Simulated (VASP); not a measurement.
# Ta8O21 (a cell with a defect) in VASP: a series of runs

Aim: see how the results for Ta8O21 (a cell with a defect) move with the level of theory and the settings. Levels: PBEsol, LDA. Tasks: single point.

Program: VASP 6.6.1. These are calculated values, not measurements. Logs are shortened: lines on timing, memory, paths and dates and some standing lists are left out, and cuts for length are marked.

## (1) The cell of the first run

The cell holds a defect, 29 atoms: a = 12.505 Å, b = 6.727 Å, c = 13.272 Å, α = 68.64°, β = 30.07°, γ = 81.29°.

## (2) Single point, PBEsol

Contents of INCAR:

```
PREC = Accurate
ENCUT = 520
EDIFF = 1E-6
ISMEAR = -1
SIGMA = 0.01
LREAL = False
LASPH = True
NELM = 120
ALGO = Normal
ISIF = 2
LWAVE = False
LCHARG = False
GGA = PS
NBANDS = 127
NELECT = 216.0
GGA_COMPAT = False
```

Contents of KPOINTS:

```
Automatic mesh
0
Gamma
  1 1 1
  0.25 0.25 0.25
```

Contents of POSCAR:

```
Ta8O21
1.0
    0.0000000000     11.9846651800      3.5696847700
    5.7020527300      0.0000000000      3.5696847700
    5.7020527300     11.9846651800      0.0000000000
Ta O
8 21
Direct
    0.0944992537      0.3964691423      0.7578764484
    0.6026302317      0.9054173097      0.2492696876
    0.4007161477      0.1065606448      0.7372721441
    0.8936053651      0.5997138076      0.2441263796
    0.2217103946      0.2193746703      0.4211447232
    0.7783188029      0.7753877872      0.8650963564
    0.2593509777      0.2476879256      0.0980892289
    0.7533901733      0.7415124450      0.6041511594
    0.3111095299      0.6886689423      0.5664363184
    0.8508319379      0.1479873759      0.0620949792
    0.1792329697      0.8212956456      0.9266906453
    0.7062339668      0.2936123561      0.4161996980
    0.4608750481      0.5407923862      0.1627275899
    0.8827297579      0.1162116688      0.7146929947
    0.0714406563      0.9295889981      0.3061929695
    0.5805966316      0.4199534747      0.8071375435
    0.4729991210      0.1264612527      0.2785183809
    0.8728963043      0.5274970238      0.8819269468
    0.1019409818      0.4295866444      0.1573497625
    0.5701292931      0.8978915532      0.6896224621
    0.1708908138      0.3039225729      0.5920106577
    0.7003953826      0.8306126478      0.0637272373
    0.3278332163      0.1833485066      0.9064504642
    0.8159668445      0.6717913197      0.4180802861
    0.2816658588      0.2761199938      0.7201380223
    0.7238808458      0.7173339691      0.2776219018
    0.2324325718      0.2604995141      0.2574544806
    0.7410464767      0.7669512932      0.7491114922
    0.1111800166      0.8869692091      0.5480697712
```

Potentials or basis: VASP PAW PBE potentials, release 64 (Ta_pv, O).

On the command line:

```
cat potpaw_PBE.64/Ta_pv/POTCAR potpaw_PBE.64/O/POTCAR > POTCAR
mpirun -np 1 vasp_std > vasp.out
```

OUTCAR:

```text
PREC = Accurate
   ENCUT = 520
   EDIFF = 1E-6
   ISMEAR = -1
   LREAL = False
   LASPH = True
   NELM = 120
   ISIF = 2
   GGA = PS
   NELECT = 216.0

 ion  position               nearest neighbor table
   1  0.094  0.396  0.758-  21 1.82  18 1.89  10 1.93   9 1.93  25 2.02   2 3.51
   2  0.603  0.905  0.249-  22 1.82  17 1.89  10 1.92   9 1.93  26 2.03   1 3.51
   3  0.401  0.107  0.737-  23 1.82  25 1.86  12 1.93  11 1.93  20 2.07   4 3.52
   4  0.894  0.600  0.244-  24 1.82  26 1.86  12 1.93  11 1.93  19 2.07   3 3.52
   5  0.222  0.219  0.421-  17 1.95  27 1.97  29 1.98  14 1.99  13 2.05  21 2.05   6 3.17
   6  0.778  0.775  0.865-  18 1.95  28 1.98  29 1.98  14 2.00  13 2.02  22 2.05   5 3.17
   7  0.259  0.248  0.098-  19 1.81  27 1.87  16 1.92  15 1.93  23 2.08   8 3.53
   8  0.753  0.742  0.604-  20 1.81  28 1.86  16 1.92  15 1.93  24 2.08   7 3.53
   9  0.311  0.689  0.566-   2 1.93   1 1.93
  10  0.851  0.148  0.062-   2 1.92   1 1.93
  11  0.179  0.821  0.927-   3 1.93   4 1.93
  12  0.706  0.294  0.416-   3 1.93   4 1.93
  13  0.461  0.541  0.163-   6 2.02   5 2.05
  14  0.883  0.116  0.715-   5 1.99   6 2.00
[... 13 lines left out ...]
  28  0.741  0.767  0.749-   8 1.86   6 1.98
  29  0.111  0.887  0.548-   5 1.98   6 1.98

  LATTYP: Found a face centered orthorhombic cell.
 ALAT       =     7.1393695400
 B/A-ratio  =     1.5973546958
 C/A-ratio  =     3.3573455227

  Lattice vectors:

 A1 = (   5.7020527300,  11.9846651800,   0.0000000000)
 A2 = (   0.0000000000,  11.9846651800,   3.5696847700)
 A3 = (   5.7020527300,   0.0000000000,   3.5696847700)

Analysis of symmetry for initial positions (statically):
=====================================================================
 Subroutine PRICEL returns:
 Original cell was already a primitive cell.

 Routine SETGRP: Setting up the symmetry group for a
 face centered orthorhombic supercell.

 Subroutine GETGRP returns: Found  1 space group operations
 (whereof  1 operations were pure point group operations)
 out of a pool of  8 trial point group operations.

The static configuration has the point symmetry C_1 .

Analysis of symmetry for dynamics (positions and initial velocities):
=====================================================================
 Subroutine PRICEL returns:
 Original cell was already a primitive cell.

 Routine SETGRP: Setting up the symmetry group for a
 face centered orthorhombic supercell.

 Subroutine GETGRP returns: Found  1 space group operations
 (whereof  1 operations were pure point group operations)
 out of a pool of  8 trial point group operations.

The dynamic configuration has the point symmetry C_1 .

 Subroutine INISYM returns: Found  1 space group operations
 (whereof  1 operations are pure point group operations),
 and found     1 'primitive' translations

----------------------------------------------------------------------------------------

                                     Primitive cell

  volume of cell :     487.8845

  direct lattice vectors                    reciprocal lattice vectors
     0.000000000 11.984665180  3.569684770    -0.087687719  0.041719981  0.140068390
     5.702052730  0.000000000  3.569684770     0.087687719 -0.041719981  0.140068390
     5.702052730 11.984665180  0.000000000     0.087687719  0.041719981 -0.140068390

  length of vectors
    12.504992956  6.727262050 13.271985715     0.170437223  0.170437223  0.170437223

  position of ions in fractional coordinates (direct lattice)
     0.094499254  0.396469142  0.757876448
     0.602630232  0.905417310  0.249269688
     0.400716148  0.106560645  0.737272144
     0.893605365  0.599713808  0.244126380
     0.221710395  0.219374670  0.421144723
     0.778318803  0.775387787  0.865096356
[... 21 lines left out ...]
     0.741046477  0.766951293  0.749111492
     0.111180017  0.886969209  0.548069771

  ion indices of the primitive-cell ions
   primitive index   ion index
                 1           1
                 2           2
                 3           3
                 4           4
                 5           5
                 6           6
[... 21 lines left out ...]
                28          28
                29          29

----------------------------------------------------------------------------------------

 KPOINTS: Automatic mesh

Automatic generation of k-mesh.
 Grid dimensions read from file:
 generate k-points for:    1    1    1

 Generating k-lattice:

  Cartesian coordinates                     Fractional coordinates (reciprocal lattice)
    -0.087687719  0.041719981  0.140068390     1.000000000 -0.000000000 -0.000000000
     0.087687719 -0.041719981  0.140068390     0.000000000  1.000000000  0.000000000
     0.087687719  0.041719981 -0.140068390     0.000000000  0.000000000  1.000000000

  Length of vectors
     0.170437223  0.170437223  0.170437223

  Shift w.r.t. Gamma in fractional coordinates (k-lattice)
     0.250000000  0.250000000  0.250000000

 Subroutine IBZKPT returns following result:
 ===========================================

 Found      4 irreducible k-points:

 Following reciprocal coordinates:
            Coordinates               Weight
  0.250000  0.250000  0.250000      2.000000
  0.000000 -0.000000 -0.250000      2.000000
 -0.250000  0.000000  0.000000      2.000000
  0.000000 -0.250000 -0.000000      2.000000
   k-points           NKPTS =      4   k-points in BZ     NKDIM =      4   number of bands    NBANDS=    127
   number of dos      NEDOS =    301   number of ions     NIONS =     29
   total plane-waves  NPLWV = 480000
   dimension x,y,z NGX =    96 NGY =   50 NGZ =  100
   dimension x,y,z NGXF=   192 NGYF=  100 NGZF=  200
   ions per type =               8  21
   NGX,Y,Z   is equivalent  to a cutoff of  12.76, 12.36, 12.53 a.u.
   NGXF,Y,Z  is equivalent  to a cutoff of  25.53, 24.71, 25.05 a.u.
 SYSTEM =  unknown system
   PREC   = accura    normal or accurate (medium, high low for compatibility)
   ISTART =      0    job   : 0-new  1-cont  2-samecut
   ICHARG =      2    charge: 1-file 2-atom 10-const
   ISPIN  =      1    spin polarized calculation?
   LNONCOLLINEAR =      F non collinear calculations
   LSORBIT =      F    spin-orbit coupling
   LASPH  =      T    aspherical Exc in radial PAW
   ENCUT  =  520.0 eV  38.22 Ry    6.18 a.u.  23.25 12.51 24.68*2*pi/ulx,y,z
   NELM   =    120;   NELMIN=  2; NELMDL= -5     # of ELM steps
   EDIFF  = 0.1E-05   stopping-criterion for ELM
   LREAL  =      F    real-space projection
   EDIFFG = 0.1E-04   stopping-criterion for IOM
   NSW    =      0    number of steps for IOM
   IBRION =     -1    ionic relax: 0-MD 1-quasi-New 2-CG
   NFREE  =      0    steps in history (QN), initial steepest desc. (CG)
   ISIF   =      2    stress and relaxation
   ISYM   =      2    0-nonsym 1-usesym 2-fastsym
   POTIM  = 0.5000    time-step for ionic-motion
   TEBEG  =    0.0;   TEEND  =   0.0 temperature during run
   PSTRESS=    0.0 pullay stress
   NELECT =     216.0000    total number of electrons
   NUPDOWN=      -1.0000    fix difference up-down
   EMIN   =  10.00;   EMAX   =-10.00  energy-range for DOS
   EFERMI =   0.00;   METHOD = LEGACY
   ISMEAR =    -1;   SIGMA  =   0.01  broadening in eV -4-tet -1-fermi 0-gaus
   EFERMI_NEDOS =   21; number of points for ismear=-14 and -15
   IALGO  =     38    algorithm
   IMIX   =      4    mixing-type and parameters
     AMIX     =   0.40;   BMIX     =  1.00
     AMIX_MAG =   1.60;   BMIX_MAG =  1.00
  volume/ion in A,a.u.               =      16.82       113.53
  Fermi-wavevector in a.u.,A,eV,Ry     =   1.247729  2.357867 21.181941  1.556829
  Thomas-Fermi vector in A             =   2.381848
   LORBIT       =      0    0 simple, 1 ext, 2 COOP (PROOUT), +10 PAW based schemes
   GGA     = PS    functional components
   LHFCALC =     F    Hartree Fock is set to
   AEXX    =    0.0000 exact exchange contribution
   IVDW    =     0    specifies the selected vdW correction
   LEPSILON=     F    determine dielectric tensor
   LRPA    =     F    only Hartree local field effects (RPA)
 non-spin polarized calculation
  energy-cutoff  :      520.00
  volume of cell :      487.88
 maximum number of plane-waves:     13140
 NGX is ok and might be reduce to    96
   NGX = 47   NGY = 25   NGZ = 49

 number of electron     215.9999992 magnetization

 Free energy of the ion-electron system (eV)
  ---------------------------------------------------
  ext. energy  EPLUGINS =         0.00000000
  ---------------------------------------------------
  free energy    TOTEN  =      -284.86652291 eV

  energy without entropy =     -284.86652291  energy(sigma->0) =     -284.86652291

 E-fermi :   0.3681     XC(G=0):  -8.9438

 val. band max:        0.0384544189   @ k =  -0.2500   0.0000   0.0000
 cond. band min:       2.7999486654   @ k =   0.0000  -0.0000  -0.2500
 fundamental gap:      2.7614942465
 Fermi energy:         0.3680722070

 k-point     1 :       0.2500    0.2500    0.2500
  band No.  band energies     occupation
      1     -34.9062      2.00000
      2     -34.8904      2.00000
      3     -34.8536      2.00000
      4     -34.8406      2.00000
      5     -34.7909      2.00000
      6     -34.7465      2.00000
[... 112 lines left out ...]
    119       4.3147      0.00000
    120       4.3770      0.00000

 k-point     2 :       0.0000   -0.0000   -0.2500
  band No.  band energies     occupation
      1     -34.9062      2.00000
      2     -34.8904      2.00000
      3     -34.8536      2.00000
      4     -34.8406      2.00000
      5     -34.7909      2.00000
      6     -34.7465      2.00000
[... 112 lines left out ...]
    119       4.3133      0.00000
    120       4.3864      0.00000

 k-point     3 :      -0.2500    0.0000    0.0000
  band No.  band energies     occupation
      1     -34.9062      2.00000
      2     -34.8904      2.00000
      3     -34.8536      2.00000
      4     -34.8406      2.00000
      5     -34.7909      2.00000
      6     -34.7465      2.00000
[... 112 lines left out ...]
    119       4.3065      0.00000
    120       4.4079      0.00000

 k-point     4 :       0.0000   -0.2500   -0.0000
  band No.  band energies     occupation
      1     -34.9062      2.00000
      2     -34.8904      2.00000
      3     -34.8536      2.00000
      4     -34.8406      2.00000
      5     -34.7909      2.00000
      6     -34.7465      2.00000
[... 112 lines left out ...]
    119       4.3062      0.00000
    120       4.4075      0.00000
 [bands above 120 left out]

------------------------ aborting loop because EDIFF is reached ----------------------------------------

  FORCE on cell =-STRESS in cart. coord.  units (eV):
  Direction    XX          YY          ZZ          XY          YZ          ZX
  --------------------------------------------------------------------------------------
  -------------------------------------------------------------------------------------
  Total       13.6192252     15.8536042      5.5925269     -1.6416122     -0.0155608     -0.0449384
  in kB       44.7245509     52.0620898     18.3654539     -5.3909357     -0.0511004     -0.1475746
  external PRESSURE =      38.3840315 kB  Pullay stress =       0.0000000 kB

 VOLUME and BASIS-vectors are now :
 -----------------------------------------------------------------------------
  energy-cutoff  :      520.00
  volume of cell :      487.88
      direct lattice vectors                 reciprocal lattice vectors
     0.000000000 11.984665180  3.569684770    -0.087687719  0.041719981  0.140068390
     5.702052730  0.000000000  3.569684770     0.087687719 -0.041719981  0.140068390
     5.702052730 11.984665180  0.000000000     0.087687719  0.041719981 -0.140068390

 POSITION                                       TOTAL-FORCE (eV/Angst)
 -----------------------------------------------------------------------------------
      6.58214     10.21544      1.75260         0.077123      0.106889      0.061603
      6.58409     10.20974      5.38325         0.016639      0.120454     -0.002864
      4.81158     13.63841      1.81082        -0.159229      0.031536     -0.019099
      4.81162     13.63533      5.33068        -0.154063      0.015605     -0.009899
      3.65228      7.70440      1.57453         0.048523     -0.060960      0.116667
      9.35413     19.69578      5.54624         0.104244      0.017912     -0.095008
[... 21 lines left out ...]
      8.64467     17.85904      5.38308         0.045655      0.071811      0.004042
      8.18267      7.90089      3.56308        -0.128819      0.026327      0.047030
 -----------------------------------------------------------------------------------
    total drift:                                0.001281      0.001148      0.001096

  FREE ENERGIE OF THE ION-ELECTRON SYSTEM (eV)
  ---------------------------------------------------
  free  energy   TOTEN  =      -284.8665229098 eV

  energy  without entropy=     -284.8665229098  energy(sigma->0) =     -284.86652291
```

It took 9.7 min on 1 thread of Intel Xeon 6975P-C (Granite Rapids), shared host; peak memory 0.93 GiB.

Results:

| Property | Result |
| --- | --- |
| Free energy | -284.8665 eV |
| Largest force | 0.183 eV/Å |

Forces in eV/Å, atoms in the order of the input:
```
Ta   0.077  0.107  0.062
Ta   0.017  0.120 -0.003
Ta  -0.159  0.032 -0.019
Ta  -0.154  0.016 -0.010
Ta   0.049 -0.061  0.117
Ta   0.104  0.018 -0.095
Ta  -0.146  0.010 -0.031
Ta  -0.148  0.003 -0.012
O    0.064  0.030  0.004
O    0.036  0.091  0.000
O   -0.061 -0.048 -0.009
O   -0.088 -0.026  0.007
O    0.016  0.001 -0.046
O    0.113 -0.044 -0.015
O   -0.068  0.034  0.003
O   -0.079  0.046  0.000
O    0.061  0.005  0.046
O    0.035 -0.087 -0.052
O    0.127 -0.112  0.023
O    0.129 -0.116 -0.001
O   -0.158 -0.083 -0.040
O   -0.128 -0.117 -0.015
O    0.151  0.101  0.020
O    0.149  0.104  0.011
O    0.044 -0.101  0.023
O    0.056 -0.092 -0.018
O    0.045  0.073 -0.001
O    0.046  0.072  0.004
O   -0.129  0.026  0.047
```

Caveat: the k points lie up to 1.07 Å⁻¹ apart; the cell carries a net charge on a neutralising background, which shifts energy and pressure; the cell is charged against a uniform background, so pressure and absolute levels hang on convention; the PAW data sets were made with another functional, which shifts forces and pressure a little; spin-orbit coupling is left out, which moves the levels of the heavy elements.

## (3) Single point, PBEsol

Contents of INCAR:

```
ALGO = Normal ; EDIFF = 1E-6
ENCUT = 520 ; GGA = PS
GGA_COMPAT = F ; ISIF = 2
ISMEAR = -1 ; LASPH = T
LCHARG = T ; LELF = T
LREAL = F ; LVHAR = T
LWAVE = F ; NBANDS = 127
NELECT = 216.0 ; NELM = 120
PREC = Accurate ; SIGMA = 0.01
```

KPOINTS is that of step 2.

Contents of POSCAR:

```
Ta8O21
1.0
    0.0000000000     11.9846651800      3.5696847700
    5.7020527300      0.0000000000      3.5696847700
    5.7020527300     11.9846651800      0.0000000000
Ta O
8 21
Direct
    0.1066339631      0.4070818212      0.7471291422
    0.5982886064      0.8981286745      0.2560094945
    0.3974288252      0.1010266686      0.7421669814
    0.9046620184      0.6080091073      0.2352296286
    0.2824055006      0.2769911722      0.3629651020
    0.7258415846      0.7210543778      0.9189062349
    0.2572174731      0.2428752263      0.1021435327
    0.7631355703      0.7489546213      0.5960788829
    0.3548386928      0.6491613727      0.5602203915
    0.8155583694      0.1899258791      0.0642680702
    0.2103458579      0.7945826755      0.9143359200
    0.6836128547      0.3222302499      0.4246531726
    0.3865046370      0.6174993938      0.2123732592
    0.9646000100      0.0418516497      0.6609287741
    0.0843977339      0.9213480851      0.3046975285
    0.5752984631      0.4308230802      0.8038605610
    0.3763520173      0.0291574156      0.3811937802
    0.9769292740      0.6281827428      0.7766149748
    0.0738021884      0.3998029356      0.1887074225
    0.6052574790      0.9311287832      0.6567630711
    0.2034383516      0.3328968239      0.5619431214
    0.6734856659      0.8059746494      0.0907274383
    0.3183318375      0.1743925444      0.9165724132
    0.8305810070      0.6859797517      0.4047497522
    0.2288957530      0.2178464765      0.7738885996
    0.7860902719      0.7766531598      0.2171881699
    0.2460353803      0.2670727648      0.2464142330
    0.7375673606      0.7603641831      0.7546619546
   -0.3849362995      0.3880866174      1.0468342133
```

Potentials or basis: VASP PAW PBE potentials, release 64 (Ta_pv, O).

On the command line:

```
cat potpaw_PBE.64/Ta_pv/POTCAR potpaw_PBE.64/O/POTCAR > POTCAR
mpirun -np 1 vasp_std > vasp.out
```

Run time: 9.7 min. Hardware: 1 thread of Intel Xeon 6975P-C (Granite Rapids), shared host; peak memory 0.95 GiB.

The run converged. Its results:

```yaml
Free_energy: -284.8660 eV
Largest_force: 0.187 eV/Å
```

Forces in eV/Å, atoms in the order of the input:
```
Ta   0.003  0.125 -0.011
Ta   0.069  0.126  0.051
Ta  -0.162  0.020  0.000
Ta  -0.160  0.040 -0.039
Ta   0.096  0.014 -0.094
Ta   0.052 -0.047  0.108
Ta  -0.158 -0.014 -0.010
Ta  -0.157  0.001 -0.029
O    0.034  0.090  0.013
O    0.069  0.031 -0.002
O   -0.092 -0.022  0.016
O   -0.062 -0.044 -0.009
O    0.106 -0.057 -0.004
O    0.019 -0.014 -0.042
O   -0.081  0.048 -0.003
O   -0.073  0.028  0.000
O    0.039 -0.099 -0.048
O    0.071  0.008  0.044
O    0.135 -0.125 -0.002
O    0.132 -0.119  0.022
O   -0.128 -0.114 -0.013
O   -0.161 -0.084 -0.033
O    0.151  0.110  0.013
O    0.150  0.102  0.020
O    0.066 -0.104 -0.018
O    0.055 -0.117  0.024
O    0.062  0.104  0.000
O    0.063  0.090  0.000
O   -0.138  0.024  0.047
```

Levels at points of the mesh, in eV from the Fermi level:
| k point | band 105 | band 106 | band 107 | band 108 | band 109 | band 110 | band 111 | band 112 |
| --- | --- | --- | --- | --- | --- | --- | --- | --- |
| (0.25, 0.25, 0.25) | -0.90 | -0.82 | -0.57 | -0.33 | 2.44 | 2.62 | 2.81 | 3.05 |

Caveat: the k points lie up to 1.07 Å⁻¹ apart; the cell carries a net charge on a neutralising background, which shifts energy and pressure; the cell is charged against a uniform background, so pressure and absolute levels hang on convention; the PAW data sets were made with another functional, which shifts forces and pressure a little; spin-orbit coupling is left out, which moves the levels of the heavy elements.

(Continued in part 2 of 3.)
